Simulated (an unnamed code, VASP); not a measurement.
# Cross-check of Cu2O (Cuprite) between VASP and the unnamed code, part 3 of 3

One calculation is typed for both programs; each brings its own data sets. How far apart do they land? The cell is taken from a series of runs on this material, whose earlier steps may have relaxed, scaled, displaced or heated it; both programs get it as it stands.

VASP 6.6.1 and the unnamed code.

So far: The structure; the unnamed code: zone-centre phonons, PBEsol; VASP: zone-centre phonons, PBEsol.

### 3. VASP: zone-centre phonons, PBEsol (continued)

Level of this step: PBEsol, no spin polarisation; plane waves and PAW (O, Cu) (VASP).

Numbers of over 12 decimals in the logs are rounded to 6 here.

From OUTCAR (step 3):

```text
ion  position               nearest neighbor table
   1  0.000  0.000  0.000-   3 1.82   4 1.82   5 1.82   6 1.82
   2  0.500  0.500  0.500-   3 1.82   4 1.82   5 1.82   6 1.82
   3  0.250  0.250  0.250-   1 1.82   2 1.82
   4  0.250  0.750  0.750-   1 1.82   2 1.82
   5  0.750  0.750  0.250-   1 1.82   2 1.82
   6  0.750  0.250  0.750-   1 1.82   2 1.82

  LATTYP: Found a simple cubic cell.
 ALAT       =     4.2079621217

 Subroutine GETGRP returns: Found 48 space group operations
 (whereof 24 operations were pure point group operations)

The static configuration has the point symmetry T_d .
 The point group associated with its full space group is O_h .

 Found     35 irreducible k-points:

   k-points           NKPTS =     35   k-points in BZ     NKDIM =     35   number of bands    NBANDS=     34

   dimension x,y,z NGX =    36 NGY =   36 NGZ =   36
   dimension x,y,z NGXF=    72 NGYF=   72 NGZF=   72

   ENCUT  =  600.0 eV  44.10 Ry    6.64 a.u.   8.40  8.40  8.40*2*pi/ulx,y,z

   NELECT =      56.0000    total number of electrons

 k-points in reciprocal lattice and weights: Automatic mesh
   0.00000000  0.00000000  0.00000000       0.002
   0.12500000  0.00000000  0.00000000       0.012
   0.25000000  0.00000000  0.00000000       0.012
   0.37500000  0.00000000  0.00000000       0.012
   0.50000000  0.00000000  0.00000000       0.006
   0.12500000  0.12500000  0.00000000       0.023
   0.25000000  0.12500000  0.00000000       0.047
   0.37500000  0.12500000  0.00000000       0.047
   0.50000000  0.12500000  0.00000000       0.023
[...]
0.50000000  0.50000000  0.37500000       0.012
   0.50000000  0.50000000  0.50000000       0.002

 average (electrostatic) potential at core
       1 -71.7664       2 -71.7664       3 -65.6214       4 -65.6214       5 -65.6214
       6 -65.6214

  Total        1.0332256      1.0332256      1.0332256     -0.0000000     -0.0000000      0.0000000
  in kB       22.2172489     22.2172489     22.2172489     -0.0000000     -0.0000000      0.0000000
  external PRESSURE =      22.2172489 kB  Pullay stress =       0.0000000 kB

  energy-cutoff  :      600.00
  volume of cell :       74.51
[...]
2    -0.38284     0.85664    -0.38284
    3     0.38284    -0.38284     0.85664

 Eigenvectors and eigenvalues of the dynamical matrix
 ----------------------------------------------------

   1 f  =   20.174591 THz   126.760692 2PiTHz  672.951912 cm-1    83.435366 meV
             X         Y         Z           dx          dy          dz
      0.000000  0.000000  0.000000    -0.471012   -0.058921    0.394000
      2.103981  2.103981  2.103981    -0.471012   -0.058921    0.394000
      1.051991  1.051991  1.051991     0.045498    0.031476    0.016065
      1.051991  3.155972  3.155972     0.190792   -0.172761   -0.188172
      3.155972  3.155972  1.051991     0.216341    0.202319   -0.213721
      3.155972  1.051991  3.155972     0.019949   -0.001918   -0.009484

   2 f  =   20.174591 THz   126.760692 2PiTHz  672.951912 cm-1    83.435366 meV
             X         Y         Z           dx          dy          dz
      0.000000  0.000000  0.000000    -0.177981   -0.514715   -0.289743
      2.103981  2.103981  2.103981    -0.177981   -0.514715   -0.289743
      1.051991  1.051991  1.051991     0.219055    0.230513    0.222858
      1.051991  3.155972  3.155972    -0.129768    0.153338    0.145683
      3.155972  3.155972  1.051991     0.093419    0.104877   -0.077504
      3.155972  1.051991  3.155972    -0.004132    0.027702   -0.000329

   3 f  =   20.174591 THz   126.760692 2PiTHz  672.951912 cm-1    83.435366 meV
             X         Y         Z           dx          dy          dz
      0.000000  0.000000  0.000000     0.356413   -0.334897    0.375997
      2.103981  2.103981  2.103981     0.356413   -0.334897    0.375997
      1.051991  1.051991  1.051991    -0.098310   -0.074788   -0.098977
      1.051991  3.155972  3.155972    -0.080489    0.079757    0.055568
      3.155972  3.155972  1.051991     0.064727    0.088249   -0.089647
      3.155972  1.051991  3.155972    -0.243526    0.242794   -0.244193

   4 f  =   16.456229 THz   103.397536 2PiTHz  548.920711 cm-1    68.057464 meV
             X         Y         Z           dx          dy          dz
      0.000000  0.000000  0.000000     0.245480   -0.393446    0.533797
      2.103981  2.103981  2.103981    -0.245480    0.393446   -0.533797
      1.051991  1.051991  1.051991    -0.000000   -0.000000   -0.000000
      1.051991  3.155972  3.155972     0.000000   -0.000000   -0.000000
      3.155972  3.155972  1.051991    -0.000000   -0.000000    0.000000
      3.155972  1.051991  3.155972    -0.000000    0.000000    0.000000

   5 f  =   16.456229 THz   103.397536 2PiTHz  548.920711 cm-1    68.057464 meV
             X         Y         Z           dx          dy          dz
      0.000000  0.000000  0.000000    -0.557421   -0.430747   -0.061146
      2.103981  2.103981  2.103981     0.557421    0.430747    0.061146
      1.051991  1.051991  1.051991    -0.000000   -0.000000    0.000000
      1.051991  3.155972  3.155972     0.000000   -0.000000    0.000000
      3.155972  3.155972  1.051991     0.000000    0.000000    0.000000
      3.155972  1.051991  3.155972    -0.000000    0.000000   -0.000000

   6 f  =   16.456229 THz   103.397536 2PiTHz  548.920711 cm-1    68.057464 meV
             X         Y         Z           dx          dy          dz
      0.000000  0.000000  0.000000     0.359195   -0.399572   -0.459697
      2.103981  2.103981  2.103981    -0.359195    0.399572    0.459697
      1.051991  1.051991  1.051991    -0.000000    0.000000    0.000000
      1.051991  3.155972  3.155972     0.000000    0.000000   -0.000000
      3.155972  3.155972  1.051991     0.000000    0.000000   -0.000000
      3.155972  1.051991  3.155972    -0.000000   -0.000000   -0.000000

   7 f  =   11.175684 THz    70.218892 2PiTHz  372.780682 cm-1    46.218893 meV
             X         Y         Z           dx          dy          dz
      0.000000  0.000000  0.000000     0.000000   -0.000000    0.000000
      2.103981  2.103981  2.103981     0.000000   -0.000000   -0.000000
      1.051991  1.051991  1.051991    -0.288675   -0.288675   -0.288675
      1.051991  3.155972  3.155972    -0.288675    0.288675    0.288675
      3.155972  3.155972  1.051991     0.288675    0.288675   -0.288675
      3.155972  1.051991  3.155972     0.288675   -0.288675    0.288675

   8 f  =    4.303160 THz    27.037549 2PiTHz  143.537952 cm-1    17.796430 meV
             X         Y         Z           dx          dy          dz
      0.000000  0.000000  0.000000    -0.168747    0.158764    0.099615
      2.103981  2.103981  2.103981    -0.168747    0.158764    0.099615
      1.051991  1.051991  1.051991     0.377479   -0.129398   -0.037854
      1.051991  3.155972  3.155972    -0.293118    0.308567    0.400111
      3.155972  3.155972  1.051991     0.118939   -0.387938   -0.011946
      3.155972  1.051991  3.155972    -0.034578    0.050027   -0.449911

   9 f  =    4.303160 THz    27.037549 2PiTHz  143.537952 cm-1    17.796430 meV
             X         Y         Z           dx          dy          dz
      0.000000  0.000000  0.000000     0.016846    0.146345   -0.204705
      2.103981  2.103981  2.103981     0.016846    0.146345   -0.204705
      1.051991  1.051991  1.051991    -0.079945   -0.280366    0.262941
      1.051991  3.155972  3.155972     0.071524   -0.324087    0.219219
      3.155972  3.155972  1.051991     0.451346    0.250926   -0.160603
      3.155972  1.051991  3.155972    -0.459768    0.207204   -0.116882

  10 f  =    4.303160 THz    27.037549 2PiTHz  143.537952 cm-1    17.796430 meV
             X         Y         Z           dx          dy          dz
      0.000000  0.000000  0.000000     0.186669    0.130314    0.108524
      2.103981  2.103981  2.103981     0.186669    0.130314    0.108524
      1.051991  1.051991  1.051991     0.263280    0.350498    0.384222
      1.051991  3.155972  3.155972    -0.356601   -0.133983   -0.100259
      3.155972  3.155972  1.051991    -0.018383    0.068835   -0.438476
      3.155972  1.051991  3.155972    -0.074938   -0.415646    0.046005

  11 f  =    2.544402 THz    15.986951 2PiTHz   84.872127 cm-1    10.522798 meV
             X         Y         Z           dx          dy          dz
      0.000000  0.000000  0.000000    -0.000000    0.000000   -0.000000
      2.103981  2.103981  2.103981    -0.000000    0.000000   -0.000000
      1.051991  1.051991  1.051991    -0.351856    0.355226   -0.003370
      1.051991  3.155972  3.155972    -0.351856   -0.355226    0.003370
      3.155972  3.155972  1.051991     0.351856   -0.355226   -0.003370
      3.155972  1.051991  3.155972     0.351856    0.355226    0.003370

  12 f  =    2.544402 THz    15.986951 2PiTHz   84.872127 cm-1    10.522798 meV
             X         Y         Z           dx          dy          dz
      0.000000  0.000000  0.000000    -0.000000    0.000000   -0.000000
      2.103981  2.103981  2.103981    -0.000000    0.000000   -0.000000
      1.051991  1.051991  1.051991    -0.207036   -0.201199    0.408234
      1.051991  3.155972  3.155972    -0.207036    0.201199   -0.408234
      3.155972  3.155972  1.051991     0.207036    0.201199    0.408234
      3.155972  1.051991  3.155972     0.207036   -0.201199   -0.408234

  13 f  =    1.985041 THz    12.472381 2PiTHz   66.213841 cm-1     8.209466 meV
             X         Y         Z           dx          dy          dz
      0.000000  0.000000  0.000000     0.000000    0.000000   -0.000000
      2.103981  2.103981  2.103981     0.000000    0.000000   -0.000000
      1.051991  1.051991  1.051991     0.103337   -0.438696    0.335360
      1.051991  3.155972  3.155972    -0.103337    0.239823   -0.343160
      3.155972  3.155972  1.051991    -0.095537   -0.239823   -0.335360
      3.155972  1.051991  3.155972     0.095537    0.438696    0.343160
    [... 43 further lines ...]
      3.155972  3.155972  1.051991    -0.011359   -0.049238   -0.468573
      3.155972  1.051991  3.155972    -0.011119   -0.049245   -0.468567

 MACROSCOPIC STATIC DIELECTRIC TENSOR IONIC CONTRIBUTION
 ------------------------------------------------------
           1.051330    -0.000000     0.000000
          -0.000000     1.051330     0.000000
           0.000000     0.000000     1.051330
 ------------------------------------------------------

 ELASTIC MODULI CONTR FROM IONIC RELAXATION (kBar)
 Direction    XX          YY          ZZ          XY          YZ          ZX
 --------------------------------------------------------------------------------
 XX          -0.0000      0.0000      0.0000     -0.0000     -0.0000     -0.0000
 YY           0.0000     -0.0000      0.0000     -0.0000     -0.0000      0.0000
 ZZ           0.0000      0.0000     -0.0000     -0.0000     -0.0000      0.0000
 XY          -0.0000     -0.0000     -0.0000   -782.3763     -0.0000     -0.0000
 YZ          -0.0000     -0.0000     -0.0000     -0.0000   -782.3763     -0.0000
 ZX          -0.0000      0.0000      0.0000     -0.0000     -0.0000   -782.3763
 --------------------------------------------------------------------------------

 PIEZOELECTRIC TENSOR IONIC CONTR  for field in x, y, z        (C/m^2)
          XX          YY          ZZ          XY          YZ          ZX
  --------------------------------------------------------------------------------
  x     0.00000    -0.00000     0.00000     0.00000    -0.00000     0.00000
  y    -0.00000     0.00000     0.00000     0.00000     0.00000     0.00000
  z    -0.00000     0.00000     0.00000    -0.00000    -0.00000    -0.00000
```

This run has no spin polarisation, so a moment on Cu, if there is one, isn't seen. With a direct gap this small, the dielectric response converges slowly with the mesh, so tensor and charges are uncertain; a mesh that holds the point of the least gap tends to give too large a tensor.

### 4. Side by side

Known differences besides the potentials themselves: fixed occupations in the unnamed code, narrow Gaussian smearing in VASP; VASP's response is taken on the typed mesh, the unnamed code refines its own for the field response alone; the data sets hold 88 valence electrons in the unnamed code (on its PAW soft_1 files) and 56 in VASP; the cutoff is 420 eV in the unnamed code and 600 eV in VASP; the unnamed code makes its cores anew for this functional, VASP keeps those of its PBE data sets. Total energies have different zeros and are not compared.

The two programs side by side:

| quantity | unnamed code | VASP | difference |
| --- | --- | --- | --- |
| ε∞ xx | 9.88 | 10.11 | -2.30 % |
| ε∞ yy | 9.88 | 10.11 | -2.30 % |
| ε∞ zz | 9.88 | 10.11 | -2.30 % |
| Born charge of O1 (mean of the diagonal) (e) | -1.67 | -1.71 | +0.04 |
| Born charge of Cu3 (mean of the diagonal) (e) | 0.84 | 0.86 | -0.02 |
| optical mode 1 to 3 (cm⁻¹) | 67.0 | 66.2 | +1.13 % |
| optical mode 4 to 5 (cm⁻¹) | 84.9 | 84.9 | +0.00 % |
| optical mode 6 to 8 (cm⁻¹) | 145.1 | 143.5 | +1.06 % |
| optical mode 9 (cm⁻¹) | 364.6 | 372.8 | -2.20 % |
| optical mode 10 to 12 (cm⁻¹) | 538.8 | 548.9 | -1.85 % |
| optical mode 13 to 15 (cm⁻¹) | 660.4 | 673.0 | -1.87 % |

Modes are paired by rising frequency, not by their patterns, so a pair may set unlike modes beside each other; they are those without the splitting of longitudinal modes.

### 5. Results

| Property | Result |
| --- | --- |
| r.m.s. difference of the optical zone-centre modes, each program's sorted by frequency (zone-centre phonons, PBEsol) | 7.6 cm⁻¹ |
| difference in ε∞ xx (zone-centre phonons, PBEsol) | -2.3 % |

What this shows: The r.m.s. difference of the optical zone-centre modes, each program's sorted by frequency is 7.6 cm⁻¹ (zone-centre phonons, PBEsol). The data sets hold unlike numbers of valence electrons (88 in the unnamed code and 56 in VASP), so part of the differences may come from the potentials. Among the rows given in per cent, the largest difference of the zone-centre phonons, PBEsol pair is in ε∞ xx, -2.3 %. Such differences can come from data sets, numerical settings and the points named under the comparisons, not from the functional's error against experiment.

What the underlying runs cost (PBEsol, Cu2O, 6 atoms, k-mesh 8×8×8), on shared hosts:

| program | run | cutoff | hardware | wall time |
| --- | --- | --- | --- | --- |
| VASP | DFPT phonons and dielectric response | 600 eV | 2 MPI ranks of Intel Xeon 6975P-C (Granite Rapids) | not given |
| unnamed code | DFPT phonons | 420 eV | 4 threads of Arm Neoverse V1 | 2.3 min |

[Lines on the potential files, build, host, timing and source positions are cut from VASP's logs without a mark.]

[Logs are printed without paths, hosts, clocks, repeated set-up lines and the standing remarks that a program may print on its own settings, such as how far it seeks lower states.]

[Hosts, paths, dates, database ids (printed as entryN), source tags and the programs' standing remarks are cut or masked in the printed files.]

[VASP runs that did not converge can be left out without a line of their own.]
